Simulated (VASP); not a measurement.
Set up this calculation in VASP 6.6.1, as the native input.

- Task: single point
- Functional: PBEsol
- Potentials or basis: VASP PAW PBE potentials, release 64 (Na_pv, V_sv, F)
- Cutoff: 520 eV
- k mesh: 6 × 6 × 6
- Occupations: fermi-dirac, width 0.1 eV
- Spin: collinear spin, ferromagnetic start
- Starting moments: [0.0, 1.0, 0.0, 0.0, 0.0] μB
- Dipole correction: no
- Further INCAR settings: ALGO = Normal; EDIFF = 1e-07; NBANDS = 32

The structure of NaVF3 lies in POSCAR:

```
NaVF3
1.0
    4.0518205782      0.0000000000      0.0000000000
    0.0000000000      4.0518205782      0.0000000000
    0.0000000000      0.0000000000      4.0518205782
Na V F
1 1 3
Direct
    0.0000000000      0.0000000000      0.0000000000
    0.5000000000      0.5000000000      0.5000000000
    0.0000000000      0.5000000000      0.5000000000
    0.5000000000      0.0000000000      0.5000000000
    0.5000000000      0.5000000000      0.0000000000
```

One way to write it, as run:

INCAR

```
  ALGO = Normal
  EDIFF = 1E-7
  ENCUT = 520
  GGA = PS
  ISIF = 2
  ISMEAR = -1
  ISPIN = 2
  LASPH = T
  LCHARG = T
  LELF = T
  LMAXMIX = 4
  LORBIT = 11
  LREAL = F
  LVHAR = T
  LWAVE = F
  MAGMOM = 0 1 0 0 0
  NBANDS = 32
  NELM = 150
  PREC = Accurate
  SIGMA = 0.1
```

KPOINTS

```
k-points
0
Gamma
  6 6 6
```

Potentials or basis: VASP PAW PBE potentials, release 64 (Na_pv, V_sv, F).

Run with:

```sh
$ cat potpaw_PBE.64/Na_pv/POTCAR potpaw_PBE.64/V_sv/POTCAR potpaw_PBE.64/F/POTCAR > POTCAR
$ mpirun -np 1 vasp_std > vasp.out
```

Results of the run:

The pressure is 0.1 GPa, the net moment is 2.95 μB per cell and the site moments are Na +0.00; V +2.60; F +0.02 μB. The valence electrons inside the program's atomic spheres are Na 5.99; V 11.46; F 6.10.

Caveat: the PAW data sets were made with another functional, which shifts forces and pressure a little.

Wall time 82 s on 1 thread of Intel(R) Xeon(R) 6975P-C (Granite Rapids), with other jobs on the host, peak memory 0.22 GiB.
